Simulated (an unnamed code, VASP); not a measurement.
# LiH in two plane-wave programs

One calculation is typed for both programs; each brings its own data sets. How far apart do they land? The cell is taken from a series of runs on this material, whose earlier steps may have relaxed, scaled, displaced or heated it; both programs get it as it stands.

Main program and level: unnamed code; plane waves, with VASP 6.6.1 beside it; BLYP.

## (1) Set-up

It takes space group Fm-3m (No. 225, cubic). Conventional cell: a = 4.074 Å, b = 4.074 Å, c = 4.074 Å, α = 90.00°, β = 90.00°, γ = 90.00°. Nearest to Li lie 6 H at 2.04 Å. Nearest to H lie 6 Li at 2.04 Å. Farther neighbours are not listed.

Structure file:

```cif
data_structure
_symmetry_space_group_name_H-M 'Fm-3m'
_symmetry_Int_Tables_number 225
_cell_length_a 4.0735
_cell_length_b 4.0735
_cell_length_c 4.0735
_cell_angle_alpha 90.000
_cell_angle_beta 90.000
_cell_angle_gamma 90.000
_cell_volume 67.59
loop_
_atom_site_label
_atom_site_type_symbol
_atom_site_symmetry_multiplicity
_atom_site_Wyckoff_symbol
_atom_site_fract_x
_atom_site_fract_y
_atom_site_fract_z
_atom_site_occupancy
Li1 Li 4 a 0.00000 0.00000 0.00000 1
H1 H 4 b 0.50000 0.00000 0.00000 1
```

## (2) VASP: relaxation of cell and atoms, BLYP

The relaxed volume is the usual yardstick between codes: in a stiff, nearly cubic crystal its relative difference is about their pressure difference at one cell divided by the bulk modulus.

Lines of VASP's logs that name or quote its potential files are left out.

INCAR reads:

```
SYSTEM = LiH
PREC = Accurate
ENCUT = 600
EDIFF = 1E-6
ISMEAR = 0
SIGMA = 0.02
LREAL = .False.
LASPH = .True.
NELM = 60
ALGO = Normal
ISIF = 3
LWAVE = .False.
LCHARG = .False.
GGA = B5
ALDAX = 1.0
AGGAX = 1.0
AGGAC = 1.0
ALDAC = 0.0
IBRION = 2
NSW = 80
EDIFFG = -0.005
```

POSCAR reads:

```
LiH
1.0
    0.0000000000      2.0367500000      2.0367500000
    2.0367500000      0.0000000000      2.0367500000
    2.0367500000      2.0367500000      0.0000000000
Li H
1 1
Direct
    0.0000000000      0.0000000000      0.0000000000
    0.5000000000      0.5000000000      0.5000000000
```

KPOINTS reads:

```
regular mesh
0
Gamma
  8 8 8
  0 0 0
```

PAW data sets: Li_sv and H (PBE family, release 64).

Run with:

```bash
mpirun -np 1 vasp_std > vasp.out
```

Numbers of over 12 decimals in the logs are rounded to 6 here.

Log:

```text
[banner, memory and clock lines left out]
POSCAR found type information on POSCAR LiH
 POSCAR found :  2 types and       2 ions
|                                                                             |
|                                                                             |
|     You enforced a specific xc type in the INCAR file but a different       |
|     [... a line on the potential file left out ...]
|     I HOPE YOU KNOW WHAT YOU ARE DOING!                                     |
|                                                                             |

 LDA part: xc-table for (Slater(with rela. corr.)+VWN5), standard interpolation
 POSCAR, INCAR and KPOINTS ok, starting setup
 FFT: planning ... GRIDC
 FFT: planning ... GRID_SOFT
 FFT: planning ... GRID
 WAVECAR not read
 entering main loop
N       E                     dE             d eps       ncg     rms          rms(c)
DAV:   1    -0.999343983836E+00   -0.99934E+00   -0.16042E+03   366   0.683E+02
DAV:   2    -0.616203858554E+01   -0.51627E+01   -0.51627E+01   522   0.691E+01
DAV:   3    -0.626149432368E+01   -0.99456E-01   -0.99456E-01   420   0.930E+00
DAV:   4    -0.626268437931E+01   -0.11901E-02   -0.11901E-02   498   0.835E-01
DAV:   5    -0.626269009754E+01   -0.57182E-05   -0.57182E-05   426   0.495E-02    0.332E+00
DAV:   6    -0.601980985901E+01    0.24288E+00   -0.24198E-01   366   0.223E+00    0.163E+00
DAV:   7    -0.594625380031E+01    0.73556E-01   -0.31173E-01   492   0.277E+00    0.267E-01
DAV:   8    -0.594950381712E+01   -0.32500E-02   -0.87374E-03   402   0.791E-01    0.767E-02
DAV:   9    -0.594939698230E+01    0.10683E-03   -0.78859E-04   504   0.165E-01    0.112E-02
DAV:  10    -0.594939307041E+01    0.39119E-05   -0.33094E-05   402   0.519E-02    0.855E-03
DAV:  11    -0.594939520424E+01   -0.21338E-05   -0.57516E-06   420   0.179E-02    0.110E-03
DAV:  12    -0.594939496899E+01    0.23525E-06   -0.14767E-07   216   0.457E-03
   1 F= -.59493950E+01 E0= -.59493950E+01  d E =-.594939E+01
       N       E                     dE             d eps       ncg     rms          rms(c)
DAV:   1    -0.595076062486E+01   -0.13654E-02   -0.81290E-03   486   0.872E-01    0.181E-01
DAV:   2    -0.595057353803E+01    0.18709E-03   -0.28367E-04   408   0.188E-01    0.108E-01
DAV:   3    -0.595045891586E+01    0.11462E-03   -0.21715E-04   588   0.121E-01    0.114E-02
DAV:   4    -0.595045809778E+01    0.81808E-06   -0.28445E-06   354   0.248E-02
   2 F= -.59504581E+01 E0= -.59504581E+01  d E =-.106313E-02
       N       E                     dE             d eps       ncg     rms          rms(c)
DAV:   1    -0.595440617231E+01   -0.39473E-02   -0.75172E-02   474   0.271E+00    0.545E-01
DAV:   2    -0.595266157441E+01    0.17446E-02   -0.32930E-03   390   0.619E-01    0.330E-01
DAV:   3    -0.595181167434E+01    0.84990E-03   -0.20574E-03   594   0.372E-01    0.403E-02
DAV:   4    -0.595180106989E+01    0.10604E-04   -0.27281E-05   360   0.773E-02    0.137E-02
DAV:   5    -0.595181033068E+01   -0.92608E-05   -0.19790E-05   582   0.434E-02    0.432E-03
DAV:   6    -0.595180917426E+01    0.11564E-05   -0.88324E-07   228   0.117E-02    0.533E-04
DAV:   7    -0.595180889593E+01    0.27833E-06   -0.16854E-07   174   0.453E-03
   3 F= -.59518089E+01 E0= -.59518089E+01  d E =-.241393E-02
[... lines that VASP prints between these steps are left out, but for these:]
 ZBRENT: can't locate minimum, use default step
 reached required accuracy - stopping structural energy minimisation
```

OUTCAR, selected parts (step 2):

```text
 ion  position               nearest neighbor table
   1  0.000  0.000  0.000-
   2  0.500  0.500  0.500-

----------------------------------------------------------------------------------------

  volume of cell :      16.8983

  direct lattice vectors                    reciprocal lattice vectors
     0.000000000  2.036750000  2.036750000    -0.245489137  0.245489137  0.245489137
     2.036750000  0.000000000  2.036750000     0.245489137 -0.245489137  0.245489137
     2.036750000  2.036750000  0.000000000     0.245489137  0.245489137 -0.245489137

 Following reciprocal coordinates:
            Coordinates               Weight
  0.000000  0.000000  0.000000      1.000000
  0.125000  0.000000  0.000000      8.000000
  0.250000  0.000000  0.000000      8.000000
  0.375000  0.000000  0.000000      8.000000
  0.500000  0.000000  0.000000      4.000000
  0.125000  0.125000  0.000000      6.000000
  0.250000  0.125000  0.000000     24.000000
  0.375000  0.125000  0.000000     24.000000
  0.500000  0.125000  0.000000     24.000000
 -0.375000  0.125000  0.000000     24.000000
 -0.250000  0.125000  0.000000     24.000000
 -0.125000  0.125000  0.000000     12.000000
  0.250000  0.250000  0.000000      6.000000
  0.375000  0.250000  0.000000     24.000000
  0.500000  0.250000  0.000000     24.000000
 -0.375000  0.250000  0.000000     24.000000
 -0.250000  0.250000  0.000000     12.000000
  0.375000  0.375000  0.000000      6.000000
  0.500000  0.375000  0.000000     24.000000
 -0.375000  0.375000  0.000000     12.000000
  0.500000  0.500000  0.000000      3.000000
  0.375000  0.250000  0.125000     24.000000
  0.500000  0.250000  0.125000     48.000000
 -0.375000  0.250000  0.125000     24.000000
 [... further k-points ...]
   k-points           NKPTS =     29   k-points in BZ     NKDIM =     29   number of bands    NBANDS=      6
   number of dos      NEDOS =    301   number of ions     NIONS =      2
   total plane-waves  NPLWV =  13824
[...]
number of electron       3.9999995 magnetization

 Free energy of the ion-electron system (eV)
  ---------------------------------------------------
  PAW double counting   =        85.42769706     -101.10386324
  entropy T*S    EENTRO =        -0.00000000
  ext. energy  EPLUGINS =         0.00000000
  ---------------------------------------------------
  free energy    TOTEN  =        -5.95180890 eV

  energy without entropy =       -5.95180890  energy(sigma->0) =       -5.95180890

 E-fermi :   0.4678

 val. band max:        0.2181846297   @ k =   0.5000   0.5000   0.0000
 cond. band min:       3.6481633481   @ k =   0.5000   0.5000   0.0000
 fundamental gap:      3.4299787184
 Fermi energy:         0.4677870993

 k-point     1 :       0.0000    0.0000    0.0000
  band No.  band energies     occupation
      1     -44.6152      2.00000
      2      -4.9479      2.00000
      3      16.3917      0.00000
      4      18.0078      0.00000
      5      18.0078      0.00000
      6      18.0078      0.00000

 k-point     2 :       0.1250    0.0000    0.0000
  band No.  band energies     occupation
      1     -44.6091      2.00000
      2      -4.6800      2.00000
      3      14.2104      0.00000
      4      16.9144      0.00000
      5      17.5275      0.00000
      6      17.5275      0.00000

 k-point     3 :       0.2500    0.0000    0.0000
  band No.  band energies     occupation
      1     -44.5945      2.00000
      2      -3.9141      2.00000
      3      10.2117      0.00000
      4      15.4872      0.00000
      5      16.8975      0.00000
      6      16.8975      0.00000

 [... further k-points ...]

------------------------ aborting loop because EDIFF is reached ----------------------------------------

  FORCE on cell =-STRESS in cart. coord.  units (eV):
  Direction    XX          YY          ZZ          XY          YZ          ZX
  --------------------------------------------------------------------------------------
  augment    18.10712    18.10712    18.10712     0.00005     0.00005     0.00005
  -------------------------------------------------------------------------------------
  Total        0.0004447      0.0004447      0.0004447      0.0000000      0.0000000      0.0000000
  in kB        0.0438032      0.0438032      0.0438032      0.0000000      0.0000000      0.0000000
  external PRESSURE =       0.0438032 kB  Pullay stress =       0.0000000 kB

 VOLUME and BASIS-vectors are now :
 -----------------------------------------------------------------------------
  energy-cutoff  :      600.00
  volume of cell :       16.27
      direct lattice vectors                 reciprocal lattice vectors
     0.000000000  2.011029752  2.011029752    -0.248628843  0.248628843  0.248628843
     2.011029752  0.000000000  2.011029752     0.248628843 -0.248628843  0.248628843
     2.011029752  2.011029752  0.000000000     0.248628843  0.248628843 -0.248628843

 POSITION                                       TOTAL-FORCE (eV/Angst)
 -----------------------------------------------------------------------------------
      0.00000      0.00000      0.00000         0.000000     -0.000000      0.000000
      2.01103      2.01103      2.01103        -0.000000      0.000000     -0.000000
 -----------------------------------------------------------------------------------
    total drift:                                0.000000     -0.000000     -0.000000

  FREE ENERGIE OF THE ION-ELECTRON SYSTEM (eV)
  ---------------------------------------------------
  free  energy   TOTEN  =        -5.9518088959 eV

  energy  without entropy=       -5.9518088959  energy(sigma->0) =       -5.95180890

 reached required accuracy - stopping structural energy minimisation

[... 21 further parts left out ...]
```

CONTCAR:

```
LiH
   1.00000000000000
     0.0000000000000000    2.0110297521642444    2.0110297521642444
     2.0110297521642444    0.0000000000000000    2.0110297521642444
     2.0110297521642444    2.0110297521642444    0.0000000000000000
  Li              H
     1     1
Direct
     0.0000000000000000    0.0000000000000000    0.0000000000000000
     0.5000000000000000    0.5000000000000000    0.5000000000000000
```

## (3) the unnamed code: relaxation of cell and atoms, BLYP

The unnamed code runs on its default PAW (the set named soft_2) files.

The same cell, functional (in two slightly different forms), mesh and smearing now go to the unnamed code.

input.yaml reads:

```yaml
crystal:
  lattice:
    - [0.0, 2.03675, 2.03675]
    - [2.03675, 0.0, 2.03675]
    - [2.03675, 2.03675, 0.0]
  atoms:
    - { symbol: Li, position: [0.0, 0.0, 0.0] }
    - { symbol: H, position: [0.5, 0.5, 0.5] }
kpoints:
  mp_grid: { grid: [8, 8, 8] }
hamiltonian:
  xc: blyp
scf:
  occupations: { method: gaussian, width: 0.02 }
output:
  forces: true
  stress: true
  eigenvalues: true
basis:
  ecutwfc: 420.0
relax:
  adjacent_minimum: "off"
  f_tol: 0.005
  max_steps: 60
  cell: { stress_tol: 0.03 }
```

Run with:

```bash
dft run input.yaml --threads 4 --pin off --max-ram 8192MiB --backend cpu --events-out ev --progress --plain --runs-dir out
```

Log:

```text
Engine: dft, aarch64-unknown-linux-gnu
Pseudopotentials: kind: paw
Pseudopotential: Li, paw, valence charge 3, recommended cutoff 420 eV (normal), Li.paw
Pseudopotential: H, paw, valence charge 1, recommended cutoff 420 eV (normal), H.paw
Functional definition: BLYP
  parameter beta = 0.0042
  parameter a = 0.04918
  parameter b = 0.132
  parameter c = 0.2533
  parameter d = 0.349
  exchange = b88_x(beta = beta)
  correlation = lyp_c(a = a, b = b, c = c, d = d)
Crystal: 2 atoms, lattice volume = 16.898 Å³
Basis set: ecut = 420 eV, 331 PW (Γ), exchange–correlation on 40×40×40 points (8 copies of the dense FFT grid, shifted against one another)
Bands: 6, of which v1, the nominal top of the filled ones, is band 2 counted from 1 (1 counted from 0)
Symmetry: 48 space group operations
Space group: Fm-3m (ITA 225), of the structure as read, at distance tolerance 2.6e-5 Å
k-points: 29 of 512
Non-local potential: Li, projectors of the file, l = 0: 3, l = 1: 2, l = 2: 1
Non-local potential: H, projectors of the file, l = 0: 2, l = 1: 1
PAW form: soft (Blöchl's): semilocal exchange-correlation on the pseudo side does not see the compensation charge
PAW one-centre angular grid: Li, 110 points (default); XC on 96 Gauss nodes
PAW one-centre angular grid: H, 110 points (default); XC on 64 Gauss nodes
Initial density: superposition of atomic densities (neutral atoms: chi_scale 0, normalization atom), corrected by the library's trained network
Initial wavefunctions: pseudopotential atomic-orbital guess
Functional: x = b88, c = lyp
SCF iter   1: F=—  HF=-221.828450 eV  |F-HF|=—  |Δ(HF+E_count)|=         —  Δρ=9.92e-3  dr2=1.36e-2  ethr=1.77e-3  ⟨swp⟩=5.3  Hψ=1452  notcnv=0
preconditioner: auto → none  [insulator: Δε(μ)=3.560 eV  Ē_g=13.951 eV  σ=0.020 eV  W_gap=1.00  n_scr=0 (ndim 8)  ℏωp=12.8 eV  f_vac=0.000  D(μ)=0.00/eV (n_scr^D=0)  ε∞_Penn≈1.8]
SCF iter   2: F=—  HF=-221.825080 eV  |F-HF|=—  |Δ(HF+E_count)|=   3.37e-3  Δρ=3.03e-3  dr2=1.34e-3  ethr=3.40e-4  ⟨swp⟩=2.0  Hψ=514  notcnv=0
SCF iter   3: F=—  HF=-221.824994 eV  |F-HF|=—  |Δ(HF+E_count)|=   8.59e-5  Δρ=2.68e-4  dr2=8.72e-6  ethr=3.34e-5  ⟨swp⟩=2.3  Hψ=319  notcnv=0
SCF iter   4: F=—  HF=-221.825046 eV  |F-HF|=—  |Δ(HF+E_count)|=   5.23e-5  Δρ=1.82e-5  dr2=3.56e-8  ethr=2.18e-7  ⟨swp⟩=2.0  Hψ=238  notcnv=0
iter 5 did not close the SCF: its close was put off for the readings that it lacked (scf_convergence_deferred on its scf_iter line)
SCF iter   5: F=-221.825046 eV  HF=-221.825046 eV  |F-HF|=1.84e-9  |Δ(HF+E_count)|=   1.95e-7  Δρ=1.78e-6  dr2=2.01e-10  ethr=8.91e-10  ⟨swp⟩=2.2  Hψ=212  notcnv=0
SCF iter   6: F=-221.825046 eV  HF=-221.825046 eV  |F-HF|=8.04e-12  |Δ(HF+E_count)|=   2.18e-9  Δρ=1.26e-7  dr2=9.45e-13  ethr=5.02e-12  ⟨swp⟩=1.0  Hψ=493  notcnv=0
SCF 1 converged in 6 iterations: F = -221.825046 eV  dr2 = 9.45e-13
  greatest PAW one-centre occupation: 1.000 electrons in one spin orbital (limit 2), on the Li atom at site 0 (counted from 0), in its partial waves of l = 0
relax step   1: F+E_penalty+E_count = -221.82504639 eV  Δ(F+E_penalty+E_count) = +0.000e0 eV  max|allowed force component| = 2.712e-30 eV/Å  Δτ_max = 0.0000 Å  P = -1.163 GPa  Ω = 16.898 Å³  (6 SCF iters, dr2 threshold 1.00e-7 eV, accepted)
[...]
relax step   2: F+E_penalty+E_count = -221.82744320 eV  Δ(F+E_penalty+E_count) = -2.397e-3 eV  max|allowed force component| = 2.373e-31 eV/Å  Δτ_max = 0.0000 Å  P = -0.301 GPa  Ω = 16.463 Å³  energy of the carried Pulay correction = +3.842e-4 eV  (4 SCF iters, dr2 threshold 2.00e-7 eV, accepted)
[...]
relax step   3: F+E_penalty+E_count = -221.82770889 eV  Δ(F+E_penalty+E_count) = -2.657e-4 eV  max|allowed force component| = 2.239e-30 eV/Å  Δτ_max = 0.0000 Å  P = +0.011 GPa  Ω = 16.316 Å³  energy of the carried Pulay correction = +5.163e-4 eV  (3 SCF iters, dr2 threshold 2.00e-7 eV, accepted)
[...]
relax step   4: F+E_penalty+E_count = -221.82718811 eV  Δ(F+E_penalty+E_count) = +5.208e-4 eV  max|allowed force component| = 1.874e-30 eV/Å  Δτ_max = 0.0000 Å  P = -0.007 GPa  Ω = 16.316 Å³  stress off target by 6.69e-3 GPa  SCF on the basis re-selected at this cell (its energy is not comparable with the rows above)  (4 SCF iters)
basis re-selected at this cell: Δ(F+E_penalty+E_count) = +5.208e-4 eV, ΔP = -0.018 GPa vs the last step (what re-selecting the basis moved, of the pressure what is left beyond the Pulay correction that the steps carried, after the strain that the cell walked since its last selection, with what the two solves' SCF thresholds leave and, on support functions, any second-order correction that the steps lacked; it is no m [...]
SCF converged after 4 iterations
Free energy (F): -221.827188 eV
Harris-Foulkes:  -221.827188 eV  (|F-HF|=2.67e-11)
Internal energy: -221.827188 eV  (E = F + TS)
E sigma→0 (E₀):  -221.827188 eV
Fermi energy:    2.555920 eV
--- Per-component energies (eV) ---
  E_band       = -90.595151
  E_kinetic    = 36.481544
  E_local      = -125.748821  (includes V_loc(G=0)·N_el)
  E_nonlocal   = -31.663936
  E_hartree    = 35.192598
  E_xc         = -20.130717
  E_vxc        = -25.927951  (∫ρ·V_xc dr)
  E_paw        = -22.274246  (= ΣΔE_a)
  E_vpaw       = -14.120085  (= ΣTr[D̂ρ^β])
  E_aug_tail   = -0.001094  (compensation charges beyond the density's cutoff)
  E_ewald      = -93.682515
  E_smearing   = -0.000000  (= −TS)
  E_closure    = -0.000000  (closes the sum)
  Σ components = -221.827188   (vs F -221.827188, Δ=0.00e0)
--- Forces (eV/Å), atoms counted from 1 ---
  atom   1  Li    -0.00000000     0.00000000     0.00000000
  atom   2  H      0.00000000    -0.00000000     0.00000000
  max |Σ_I F_I| component: 3.09e-30 eV/Å
--- Stress (GPa, compression-positive) ---
       -0.006686       0.000000       0.000000
        0.000000      -0.006686      -0.000000
        0.000000       0.000000      -0.006686
  P = ⅓ Tr σ = -0.0067 GPa (-0.067 kbar)
--- Band table (eV; the first three rows and the last of 29) ---
  k-point 0: bands = ["-43.9912", "-4.3255", "16.9827", "18.5817", "18.5817", "18.5817"]
  k-point 1: bands = ["-43.9852", "-4.0563", "14.8019", "17.5023", "18.1056", "18.1056"]
  k-point 2: bands = ["-43.9706", "-3.2883", "10.8089", "16.0800", "17.4791", "17.4791"]
  k-point 28: bands = ["-43.9371", "0.6185", "6.5237", "6.5237", "12.7986", "18.4229"]
--- Relaxed structure (3 steps of the walk, 3 accepted, 1 SCFs on fresh bases) ---
  F+E_penalty+E_count = -221.82718811 eV   max|allowed force component| = 1.874e-30 eV/Å   (the final SCF, on the basis selected at the relaxed cell)
  cell:  # Å, volume = 16.3155 Å³
    - [0, 2.013061, 2.013061]
    - [2.013061, 0, 2.013061]
    - [2.013061, 2.013061, 0]
  atoms:
    - { symbol: Li, position: [0, 0, 0] }
    - { symbol: H, position: [0.500000, 0.500000, 0.500000] }
```

The job ended after 0.83 s (4 threads of Arm Neoverse V1, shared host; peak memory 0.3 GiB).

Reading the cycles: dr2 is the Hartree energy of the density residual (eV), the measure of convergence; HF is the Harris–Foulkes estimate of the energy, which meets the free energy F at convergence.

## (4) Comparison

Known differences besides the potentials themselves: the cutoff is 420 eV in the unnamed code and 600 eV in VASP; VASP's log shows a relativistic correction to its local exchange, the unnamed code's none; the unnamed code adds a Pulay correction to the stress that steers its cell, VASP none. Total energies have different zeros and are not compared.

The two programs side by side:

```
                                         quantity  unnamed  VASP  difference
                                      volume (Å³)   16.32  16.27     +0.30 %
edge a after relaxation, in the typed setting (Å)   2.847  2.844     +0.10 %
```

## (5) Outcome

```
difference in volume (relaxation of cell and atoms, BLYP) : 0.30 %
```

**Reading.** The difference in volume is 0.30 % (relaxation of cell and atoms, BLYP), within the 1.2 % picked in this series as the mark of a large difference, as far as the stopping tolerances let one tell. Such differences can come from data sets, numerical settings and the points named under the comparisons, not from the functional's error against experiment.

[Lines on the potential files, build, host, timing and source positions are cut from VASP's logs without a mark.]

[Logs are printed without paths, hosts, clocks, repeated set-up lines and the standing remarks that a program may print on its own settings, such as how far it seeks lower states.]

[Hosts, paths, dates, database ids (printed as entryN), source tags and the programs' standing remarks are cut or masked in the printed files.]

[VASP runs that did not converge can be left out without a line of their own.]
